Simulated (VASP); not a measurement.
# ScCu (R-3m) in VASP: notebook, part 2 of 2

VASP 6.6.1. Earlier steps stand in the parts before.

**4. Single point, PBEsol**

INCAR reads:

```
ALGO = Fast ; EDIFF = 1E-6
ENCUT = 520 ; GGA = PS
ISIF = 2 ; ISMEAR = 0
LASPH = T ; LCHARG = T
LELF = T ; LREAL = F
LVHAR = T ; LWAVE = F
NBANDS = 18 ; NELM = 100
PREC = Accurate ; SIGMA = 0.15
```

KPOINTS reads:

```
k-points
0
Gamma
  16 16 16
```

POSCAR reads:

```
ScCu
1.0
    3.3456928843     -0.5147219822     -0.5147219822
   -0.5147219822      3.3456928843     -0.5147219822
   -0.5147219822     -0.5147219822      3.3456928843
Sc Cu
1 1
Direct
    0.5000000000      0.5000000000      0.5000000000
    0.0000000000      0.0000000000      0.0000000000
```

Potentials or basis: VASP PAW PBE potentials, release 64 (Sc_sv, Cu).

On the command line:

```bash
$ cat potpaw_PBE.64/Sc_sv/POTCAR potpaw_PBE.64/Cu/POTCAR > POTCAR
$ mpirun -np 1 vasp_std > vasp.out
```

OUTCAR:

```text
EDIFF = 1E-6
   ENCUT = 520
   GGA = PS
   ISIF = 2
   ISMEAR = 0
   LASPH = T
   LREAL = F
   NELM = 100
   PREC = Accurate

 ion  position               nearest neighbor table
   1  0.500  0.500  0.500-   2 2.01   2 2.01
   2  0.000  0.000  0.000-   1 2.01   1 2.01

  LATTYP: Found a trigonal (rhomboedric) cell.
 ALAT       =     3.4239652910
 COS(alpha) =    -0.2711864407

  Lattice vectors:

 A1 = (   3.3456928843,  -0.5147219822,  -0.5147219822)
 A2 = (  -0.5147219822,   3.3456928843,  -0.5147219822)
 A3 = (  -0.5147219822,  -0.5147219822,   3.3456928843)

Analysis of symmetry for initial positions (statically):
=====================================================================
 Subroutine PRICEL returns:
 Original cell was already a primitive cell.

 Routine SETGRP: Setting up the symmetry group for a
 trigonal (rhombohedral) supercell.

 Subroutine GETGRP returns: Found 12 space group operations
 (whereof 12 operations were pure point group operations)
 out of a pool of 12 trial point group operations.

The static configuration has the point symmetry D_3d.

Analysis of symmetry for dynamics (positions and initial velocities):
=====================================================================
 Subroutine PRICEL returns:
 Original cell was already a primitive cell.

 Routine SETGRP: Setting up the symmetry group for a
 trigonal (rhombohedral) supercell.

 Subroutine GETGRP returns: Found 12 space group operations
 (whereof 12 operations were pure point group operations)
 out of a pool of 12 trial point group operations.

The dynamic configuration has the point symmetry D_3d.

 Subroutine INISYM returns: Found 12 space group operations
 (whereof 12 operations are pure point group operations),
 and found     1 'primitive' translations

----------------------------------------------------------------------------------------

                                     Primitive cell

  volume of cell :      34.5186

  direct lattice vectors                    reciprocal lattice vectors
     3.345692884 -0.514721982 -0.514721982     0.316603853  0.057564337  0.057564337
    -0.514721982  3.345692884 -0.514721982     0.057564337  0.316603853  0.057564337
    -0.514721982 -0.514721982  3.345692884     0.057564337  0.057564337  0.316603853

  length of vectors
     3.423965291  3.423965291  3.423965291     0.326902594  0.326902594  0.326902594

  position of ions in fractional coordinates (direct lattice)
     0.500000000  0.500000000  0.500000000
     0.000000000  0.000000000  0.000000000

  ion indices of the primitive-cell ions
   primitive index   ion index
                 1           1
                 2           2

----------------------------------------------------------------------------------------

 KPOINTS: k-points

Automatic generation of k-mesh.
 Grid dimensions read from file:
 generate k-points for:   16   16   16

 Generating k-lattice:

  Cartesian coordinates                     Fractional coordinates (reciprocal lattice)
     0.019787741  0.003597771  0.003597771     0.062500000 -0.000000000  0.000000000
     0.003597771  0.019787741  0.003597771    -0.000000000  0.062500000  0.000000000
     0.003597771  0.003597771  0.019787741     0.000000000  0.000000000  0.062500000

  Length of vectors
     0.020431412  0.020431412  0.020431412

  Shift w.r.t. Gamma in fractional coordinates (k-lattice)
     0.000000000  0.000000000  0.000000000

 Subroutine IBZKPT returns following result:
 ===========================================

 Found    417 irreducible k-points:

 Following reciprocal coordinates:
            Coordinates               Weight
  0.000000  0.000000  0.000000      1.000000
  0.062500 -0.000000 -0.000000      6.000000
  0.125000 -0.000000 -0.000000      6.000000
  0.187500  0.000000  0.000000      6.000000
  0.250000 -0.000000 -0.000000      6.000000
  0.312500  0.000000  0.000000      6.000000
[... 16 lines left out ...]
 -0.125000  0.062500  0.000000     12.000000
 -0.062500  0.062500  0.000000      6.000000
 [... further k-points ...]
   k-points           NKPTS =    417   k-points in BZ     NKDIM =    417   number of bands    NBANDS=     18
   number of dos      NEDOS =    301   number of ions     NIONS =      2
   total plane-waves  NPLWV =  21952
   dimension x,y,z NGX =    28 NGY =   28 NGZ =   28
   dimension x,y,z NGXF=    56 NGYF=   56 NGZF=   56
   ions per type =               1   1
   NGX,Y,Z   is equivalent  to a cutoff of  13.60, 13.60, 13.60 a.u.
   NGXF,Y,Z  is equivalent  to a cutoff of  27.19, 27.19, 27.19 a.u.
 SYSTEM =  unknown system
   PREC   = accura    normal or accurate (medium, high low for compatibility)
   ISTART =      0    job   : 0-new  1-cont  2-samecut
   ICHARG =      2    charge: 1-file 2-atom 10-const
   ISPIN  =      1    spin polarized calculation?
   LNONCOLLINEAR =      F non collinear calculations
   LSORBIT =      F    spin-orbit coupling
   LASPH  =      T    aspherical Exc in radial PAW
   ENCUT  =  520.0 eV  38.22 Ry    6.18 a.u.   6.37  6.37  6.37*2*pi/ulx,y,z
   NELM   =    100;   NELMIN=  2; NELMDL= -5     # of ELM steps
   EDIFF  = 0.1E-05   stopping-criterion for ELM
   LREAL  =      F    real-space projection
   EDIFFG = 0.1E-04   stopping-criterion for IOM
   NSW    =      0    number of steps for IOM
   IBRION =     -1    ionic relax: 0-MD 1-quasi-New 2-CG
   NFREE  =      0    steps in history (QN), initial steepest desc. (CG)
   ISIF   =      2    stress and relaxation
   ISYM   =      2    0-nonsym 1-usesym 2-fastsym
   POTIM  = 0.5000    time-step for ionic-motion
   TEBEG  =    0.0;   TEEND  =   0.0 temperature during run
   PSTRESS=    0.0 pullay stress
   NELECT =      22.0000    total number of electrons
   NUPDOWN=      -1.0000    fix difference up-down
   EMIN   =  10.00;   EMAX   =-10.00  energy-range for DOS
   EFERMI =   0.00;   METHOD = LEGACY
   ISMEAR =     0;   SIGMA  =   0.15  broadening in eV -4-tet -1-fermi 0-gaus
   EFERMI_NEDOS =   21; number of points for ismear=-14 and -15
   IALGO  =     68    algorithm
   IMIX   =      4    mixing-type and parameters
     AMIX     =   0.40;   BMIX     =  1.00
     AMIX_MAG =   1.60;   BMIX_MAG =  1.00
  volume/ion in A,a.u.               =      17.26       116.47
  Fermi-wavevector in a.u.,A,eV,Ry     =   1.408850  2.662340 27.005625  1.984857
  Thomas-Fermi vector in A             =   2.530966
   LORBIT       =      0    0 simple, 1 ext, 2 COOP (PROOUT), +10 PAW based schemes
   GGA     = PS    functional components
   LHFCALC =     F    Hartree Fock is set to
   AEXX    =    0.0000 exact exchange contribution
   IVDW    =     0    specifies the selected vdW correction
   LEPSILON=     F    determine dielectric tensor
   LRPA    =     F    only Hartree local field effects (RPA)
 non-spin polarized calculation
 RMM-DIIS sequential band-by-band and
 Gauss-broadening in eV      SIGMA  =   0.15
  energy-cutoff  :      520.00
  volume of cell :       34.52
 maximum number of plane-waves:       950
 NGX is ok and might be reduce to    28
   NGX = 13   NGY = 13   NGZ = 13

 number of electron      22.0000015 magnetization

 Free energy of the ion-electron system (eV)
  ---------------------------------------------------
  ext. energy  EPLUGINS =         0.00000000
  ---------------------------------------------------
  free energy    TOTEN  =        -8.37339445 eV

  energy without entropy =       -8.35646948  energy(sigma->0) =       -8.36493197

 E-fermi :   5.3494     XC(G=0): -11.0933

 val. band max:        5.3448027425   @ k =  -0.1875  -0.4375   0.0625
 cond. band min:       5.3501133106   @ k =  -0.3125  -0.4375   0.0625
 fundamental gap:      0.0053105680
 Fermi energy:         5.3494437063

 k-point     1 :       0.0000    0.0000    0.0000
  band No.  band energies     occupation
      1     -44.0150      2.00000
      2     -23.1660      2.00000
      3     -22.5272      2.00000
      4     -22.5272      2.00000
      5      -1.4549      2.00000
      6      -0.7144      2.00000
[... 10 lines left out ...]
     17      13.3536      0.00000
     18      15.0085      0.00000

 k-point     2 :       0.0625   -0.0000   -0.0000
  band No.  band energies     occupation
      1     -44.0135      2.00000
      2     -23.1761      2.00000
      3     -22.5323      2.00000
      4     -22.5277      2.00000
      5      -1.3785      2.00000
      6      -0.6681      2.00000
[... 10 lines left out ...]
     17      13.4618      0.00000
     18      14.7574      0.00000
[... 442 lines left out ...]
 k-point    24 :      -0.0625    0.0625    0.0000
  band No.  band energies     occupation
      1     -44.0141      2.00000
      2     -23.1673      2.00000
      3     -22.5346      2.00000
      4     -22.5288      2.00000
      5      -1.3689      2.00000
      6      -0.7110      2.00000
[... 10 lines left out ...]
     17      13.5078      0.00000
     18      14.8213      0.00000

 [... further k-points ...]
[... 5 lines left out ...]
  --------------------------------------------------------------------------------------
  -------------------------------------------------------------------------------------
  Total        5.0326429      5.0326429      5.0326429      8.0541458      8.0541458      8.0541458
  in kB      233.5896024    233.5896024    233.5896024    373.8323480    373.8323480    373.8323480
  external PRESSURE =     233.5896024 kB  Pullay stress =       0.0000000 kB

 VOLUME and BASIS-vectors are now :
 -----------------------------------------------------------------------------
  energy-cutoff  :      520.00
  volume of cell :       34.52
      direct lattice vectors                 reciprocal lattice vectors
     3.345692884 -0.514721982 -0.514721982     0.316603853  0.057564337  0.057564337
    -0.514721982  3.345692884 -0.514721982     0.057564337  0.316603853  0.057564337
    -0.514721982 -0.514721982  3.345692884     0.057564337  0.057564337  0.316603853

 POSITION                                       TOTAL-FORCE (eV/Angst)
 -----------------------------------------------------------------------------------
      1.15812      1.15812      1.15812        -0.000000      0.000000      0.000000
      0.00000      0.00000      0.00000         0.000000     -0.000000     -0.000000
 -----------------------------------------------------------------------------------
    total drift:                               -0.000000      0.000000      0.000000

  FREE ENERGIE OF THE ION-ELECTRON SYSTEM (eV)
  ---------------------------------------------------
  free  energy   TOTEN  =        -8.3733944533 eV

  energy  without entropy=       -8.3564694848  energy(sigma->0) =       -8.36493197
```

OSZICAR:

```text
N       E                     dE             d eps       ncg     rms          rms(c)
DAV:   1     0.215840807937E+03    0.21584E+03   -0.11303E+04 15436   0.167E+03
DAV:   2    -0.149890238014E+00   -0.21599E+03   -0.21018E+03 15076   0.403E+02
DAV:   3    -0.972974997933E+01   -0.95799E+01   -0.93755E+01 18896   0.118E+02
DAV:   4    -0.990833277873E+01   -0.17858E+00   -0.17806E+00 21582   0.154E+01
DAV:   5    -0.991032919033E+01   -0.19964E-02   -0.19962E-02 20172   0.140E+00    0.147E+01
RMM:   6    -0.914740291083E+01    0.76293E+00   -0.94072E+00 18013   0.438E+01    0.574E+00
RMM:   7    -0.843737582234E+01    0.71003E+00   -0.27738E+00 17979   0.263E+01    0.399E+00
RMM:   8    -0.837496450754E+01    0.62411E-01   -0.28489E-01 19562   0.580E+00    0.105E+00
RMM:   9    -0.837204429717E+01    0.29202E-02   -0.88537E-02 19597   0.297E+00    0.556E-01
RMM:  10    -0.837324008917E+01   -0.11958E-02   -0.13572E-02 21136   0.118E+00    0.347E-01
RMM:  11    -0.837482646424E+01   -0.15864E-02   -0.35778E-03 17735   0.736E-01    0.412E-01
RMM:  12    -0.837348612157E+01    0.13403E-02   -0.18438E-03 18375   0.685E-01    0.714E-02
RMM:  13    -0.837340028747E+01    0.85834E-04   -0.47673E-04 21596   0.199E-01    0.528E-02
RMM:  14    -0.837339384872E+01    0.64388E-05   -0.60046E-05 20515   0.750E-02    0.456E-02
RMM:  15    -0.837339445329E+01   -0.60458E-06   -0.77760E-06 17162   0.289E-02
   1 F= -.83733945E+01 E0= -.83649320E+01  d E =-.169250E-01
```

stdout:

```text
POSCAR found type information on POSCAR ScCu
 POSCAR found :  2 types and       2 ions
 scaLAPACK will be used
 -----------------------------------------------------------------------------
|                                                                             |
|                                                                             |
|     You enforced a specific xc type in the INCAR file but a different       |
|     I HOPE YOU KNOW WHAT YOU ARE DOING!                                     |
|                                                                             |
 -----------------------------------------------------------------------------

 LDA part: xc-table for (Slater+PW92), standard interpolation
 POSCAR, INCAR and KPOINTS ok, starting setup
 FFT: planning ... GRIDC
 FFT: planning ... GRID_SOFT
 FFT: planning ... GRID
 WAVECAR not read
 entering main loop
```

Wall time 7.3 min (1 thread of Oxide Virtual Turin-like, shared host); peak memory 0.35 GiB.

Results:

```
Free energy            : -8.3734 eV
Pressure               : 23.4 GPa
Band gap on the k mesh : zero (band 11 reaches 6.92 eV, above the bottom of band 12 at 4.47 eV)
```

Caveat: the PAW data sets were made with another functional, which shifts forces and pressure a little.

**5. Single point, PBEsol**

INCAR reads:

```
SYSTEM = ScCu
PREC = Accurate
ENCUT = 520
EDIFF = 1E-7
ISMEAR = 0
SIGMA = 0.15
LREAL = .False.
LASPH = .True.
NELM = 100
ALGO = Fast
ISIF = 2
LWAVE = .False.
LCHARG = .True.
GGA = PS
LELF = .True.
LVHAR = .True.
NBANDS = 18
```

KPOINTS reads:

```
regular mesh
0
Gamma
  16 16 16
  0 0 0
```

POSCAR reads:

```
ScCu
1.0
    3.2653897582     -0.1718626189     -0.1718626189
   -0.1718626189      3.2653897582     -0.1718626189
   -0.1718626189     -0.1718626189      3.2653897582
Sc Cu
1 1
Direct
    0.5000000000      0.5000000000      0.5000000000
    0.0000000000      0.0000000000      0.0000000000
```

On the command line:

```bash
$ cat potpaw_PBE.64/Sc_sv/POTCAR potpaw_PBE.64/Cu/POTCAR > POTCAR
$ mpirun -np 1 vasp_std > vasp.out
```

It took 5.1 min on 1 thread of Oxide Virtual Turin-like, shared host; peak memory 0.32 GiB.

It converged, with:

```yaml
Free_energy: -11.2198 eV
Pressure: -2.9 GPa
Band_gap_on_the_k_mesh: zero (band 11 reaches 6.10 eV, above the bottom of band 12 at 4.11 eV)
```

Stress tensor (GPa, compression positive):
```
-2.87  6.59  6.59
 6.59 -2.87  6.59
 6.59  6.59 -2.87
```

Levels at points of the mesh, in eV from the Fermi level:
```
           k point  band 7  band 8  band 9  band 10  band 11  band 12  band 13  band 14  band 15  band 16
(0.00, 0.00, 0.00)   -3.93   -3.47   -2.97    -2.97     0.64     0.64     3.11     3.12     3.12     6.93
(0.50, 0.00, 0.00)   -3.28   -3.25   -3.12    -2.97    -2.15     0.20     1.14     1.84     2.96     4.26
(0.50, 0.50, 0.00)   -3.56   -3.34   -2.74    -1.83    -0.46     0.85     1.00     2.44     2.66     3.80
(0.50, 0.50, 0.50)   -3.52   -2.74   -2.74    -1.63    -1.63    -0.94     2.78     3.82     3.82     5.56
```

Caveat: the PAW data sets were made with another functional, which shifts forces and pressure a little.

**6. Single point, PBEsol**

INCAR reads:

```
SYSTEM = ScCu
PREC = Accurate
ENCUT = 520
EDIFF = 1E-6
ISMEAR = 0
SIGMA = 0.15
LREAL = .False.
LASPH = .True.
NELM = 80
ALGO = Fast
ISIF = 2
LWAVE = .False.
LCHARG = .False.
GGA = PS
NBANDS = 18
```

KPOINTS reads:

```
Automatic mesh
0
Gamma
  16 16 16
  0 0 0
```

POSCAR reads:

```
ScCu
1.0
    3.2682808640      0.2042675540      0.2042675540
    0.2042675540      3.2682808640      0.2042675540
    0.2042675540      0.2042675540      3.2682808640
Sc Cu
1 1
Direct
    0.5000000000      0.5000000000      0.5000000000
    0.0000000000      0.0000000000      0.0000000000
```

Potentials or basis: VASP PAW PBE potentials, release 64 (Sc_sv, Cu).

On the command line:

```bash
$ cat potpaw_PBE.64/Sc_sv/POTCAR potpaw_PBE.64/Cu/POTCAR > POTCAR
$ mpirun -np 1 vasp_std > vasp.out
```

Wall time 5.7 min (1 thread of Oxide Virtual Turin-like, shared host); peak memory 0.32 GiB.

Results (log left out):

```yaml
Free_energy: -11.2477 eV
Pressure: -2.1 GPa
Band_gap_on_the_k_mesh: zero (band 11 reaches 6.29 eV, above the bottom of band 12 at 4.25 eV)
```

Stress tensor (GPa, compression positive):
```
-2.13 -4.13 -4.13
-4.13 -2.13 -4.13
-4.13 -4.13 -2.13
```

Levels at points of the mesh, in eV from the Fermi level:
| k point | band 8 | band 9 | band 10 | band 11 | band 12 | band 13 | band 14 | band 15 |
| --- | --- | --- | --- | --- | --- | --- | --- | --- |
| (0.00, 0.00, 0.00) | -3.28 | -3.28 | -2.91 | 0.67 | 0.67 | 2.99 | 3.16 | 3.16 |
| (0.50, 0.00, 0.00) | -3.23 | -3.16 | -2.99 | -2.16 | 0.12 | 1.45 | 1.72 | 2.84 |
| (0.50, 0.50, 0.00) | -3.38 | -2.77 | -1.89 | -0.44 | 0.79 | 0.97 | 2.52 | 2.72 |
| (0.50, 0.50, 0.50) | -2.76 | -2.76 | -1.89 | -1.13 | -1.13 | 2.17 | 3.79 | 3.79 |

Caveat: the PAW data sets were made with another functional, which shifts forces and pressure a little.

**7. The runs side by side**

| cell | further INCAR settings | gap on the mesh (eV) | pressure (GPa) |
| --- | --- | --- | --- |
| a = 3.334 Å, angles 101.4°, 2 atoms | ALGO = Fast; EDIFF = 1e-06; NBANDS = 18 | none | 5.5 |
| a = 3.348 Å, angles 75.7°, 2 atoms | ALGO = Fast; EDIFF = 1e-07; NBANDS = 18 | none | 2.0 |
| a = 3.424 Å, angles 105.7°, 2 atoms | ALGO = Fast; EDIFF = 1e-06; NBANDS = 18 | none | 23.4 |
| a = 3.274 Å, angles 95.9°, 2 atoms | ALGO = Fast; EDIFF = 1e-07; NBANDS = 18 | none | -2.9 |
| a = 3.281 Å, angles 82.7°, 2 atoms | ALGO = Fast; EDIFF = 1e-06; NBANDS = 18 | none | -2.1 |

Alike in all rows: task single point; level PBEsol; potentials or basis VASP PAW PBE potentials, release 64 (Sc_sv, Cu); no spin polarisation; k mesh 16 × 16 × 16; cutoff (eV) 520; smearing gaussian 0.15 eV.

Caveats: the PAW data sets were made with another functional, which shifts forces and pressure a little.

Total energies depend on the potentials used, so only differences within one code and one set of settings carry meaning.
